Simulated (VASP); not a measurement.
# KCl: convergence, quasiparticle self-consistent GW0 on PBE

KCl, Fm-3m (no. 225), 2 atoms in the cell. PBE, GW; PAW potentials K_sv_GW, Cl_GW (PBE set). VASP 6.6.1.

Wanted: quasiparticle gap at the zone centre within 0.1 eV; correction of the gap between the band edges on the mesh within 0.1 eV.

GW scheme: QSGW0; Orbital cutoff (eV): 300; Frequency points: 96.

Correction of the gap between the band edges on the mesh: the quasiparticle gap less the starting one, each between the band edges on the mesh, wherever they lie.

POSCAR:
```
KCl
1.0
    0.0000000000      3.1464700000      3.1464700000
    3.1464700000      0.0000000000      3.1464700000
    3.1464700000      3.1464700000      0.0000000000
K Cl
1 1
Direct
    0.0000000000      0.0000000000      0.0000000000
    0.5000000000      0.5000000000      0.5000000000
```

The series start from Iterations: 4; Levels updated: filled + 8; Response cutoff (eV): 130; Band count (at most all that the basis holds): filled + 0.8 x plane waves under ENCUTGW; k mesh: 2 2 2. Each series keeps the choices made before it, and each single choice may use up half of a tolerance. Times cover all steps of a run.

## Iterations

| Iterations | Quasiparticle gap at the zone centre (eV) | Correction of the gap between the band edges on the mesh (eV) | Time (s) |
|---|---|---|---|
| 1 | 7.90 | 2.75 | 9.7 |
| 2 | 8.29 | 3.14 | 14 |
| 3 | 8.34 | 3.19 | 19 |
| 4 | 8.37 | 3.21 | 26 |
| 6 (reference) | 8.38 | 3.22 | 31 |

Chosen: 3, the loosest value from which every tighter one stays within half of the tolerance.

## Levels updated

| Levels updated | Quasiparticle gap at the zone centre (eV) | Correction of the gap between the band edges on the mesh (eV) | Time (s) |
|---|---|---|---|
| filled + 2 | 8.35 | 3.20 | 17 |
| filled + 4 | 8.35 | 3.20 | 17 |
| filled + 8 | 8.34 | 3.19 | 19 |
| filled + 16 | 8.40 | 3.25 | 22 |
| filled + 32 (reference) | 8.42 | 3.26 | 29 |

Chosen: filled + 16.

## Response cutoff (eV)

| Response cutoff (eV) | Quasiparticle gap at the zone centre (eV) | Correction of the gap between the band edges on the mesh (eV) | Time (s) |
|---|---|---|---|
| 50 | 8.10 | 2.95 | 8.5 |
| 100 | 8.30 | 3.15 | 15 |
| 130 | 8.40 | 3.25 | 22 |
| 150 | 8.44 | 3.28 | 28 |
| 200 (reference) | 8.52 | 3.36 | 56 |

Chosen: 200; the next looser run is off by more than half of the tolerance, so convergence isn't shown beyond this value.

## Band count (at most all that the basis holds)

| Band count (at most all that the basis holds) | Quasiparticle gap at the zone centre (eV) | Correction of the gap between the band edges on the mesh (eV) | Time (s) |
|---|---|---|---|
| filled + 0.15 x plane waves under ENCUTGW | 8.26 | 3.10 | 34 |
| filled + 0.4 x plane waves under ENCUTGW | 8.42 | 3.27 | 42 |
| filled + 0.8 x plane waves under ENCUTGW | 8.52 | 3.36 | 56 |
| filled + 1.5 x plane waves under ENCUTGW | 8.60 | 3.45 | 86 |
| filled + 2.0 x plane waves under ENCUTGW (reference) | 8.49 | 3.33 | 102 |

Chosen: filled + 2.0 x plane waves under ENCUTGW; the one before it in the list is off by more than half of the tolerance.

## k mesh

| k mesh | Quasiparticle gap at the zone centre (eV) | Correction of the gap between the band edges on the mesh (eV) | Time (s) |
|---|---|---|---|
| 2 2 2 | 8.49 | 3.33 | 102 |
| 4 4 4 (reference) | 8.65 | 3.46 | 1168 |

Chosen: 4 4 4; the next looser run is off by more than half of the tolerance, so convergence isn't shown beyond this value.

A joint check of all choices isn't shown.

## The input

INCAR.step1:
```
SYSTEM = KCl
PREC = Accurate
ENCUT = 300
ISMEAR = 0
SIGMA = 0.05
LASPH = .TRUE.
LREAL = .FALSE.
GGA = PE
ALGO = Normal
EDIFF = 1E-8
NELM = 150
LWAVE = .TRUE.
LCHARG = .FALSE.
```

INCAR.step2, as INCAR.step1 but for:
```
- ALGO = Normal
- NELM = 150
+ ALGO = Exact
+ NELM = 1
+ ISTART = 1
+ NBANDS = 736
+ LOPTICS = .TRUE.
```

INCAR.step3:
```
SYSTEM = KCl
PREC = Accurate
ENCUT = 300
ISMEAR = 0
SIGMA = 0.05
LASPH = .TRUE.
LREAL = .FALSE.
GGA = PE
ALGO = QPGW0
NBANDS = 736
NBANDSGW = 24
ENCUTGW = 200
NOMEGA = 96
PRECFOCK = Fast
ISTART = 1
LWAVE = .FALSE.
LCHARG = .FALSE.
NELMGW = 3
OMEGAMAX = 20
```

KPOINTS:
```
Automatic mesh
0
Gamma
  4 4 4
  0 0 0
```

Commands (each step's output is kept before the next begins):
```
cat potpaw_PBE.64/K_sv_GW/POTCAR potpaw_PBE.64/Cl_GW/POTCAR > POTCAR
cp INCAR.step1 INCAR
mpirun -np 4 vasp_std > vasp.out
cp INCAR.step2 INCAR
mpirun -np 4 vasp_std > vasp.out
cp INCAR.step3 INCAR
mpirun -np 4 vasp_std > vasp.out
```

Limits: the gap still moves by 0.10 eV in the last iteration.

The chosen input took VASP 6.6.1 1168 s on 4 cores (Intel Xeon Platinum 8488C (Sapphire Rapids)), a shared host.

## An input that fails: NBANDS above the file's

It runs to its end, but against the unchanged starting input it is off by 2.94 eV in the quasiparticle gap at the zone centre, 2.94 eV in the correction of the gap between the band edges on the mesh.

Changes against the starting input:
```
(step 3)
- NBANDS = 172
+ NBANDS = 258
```
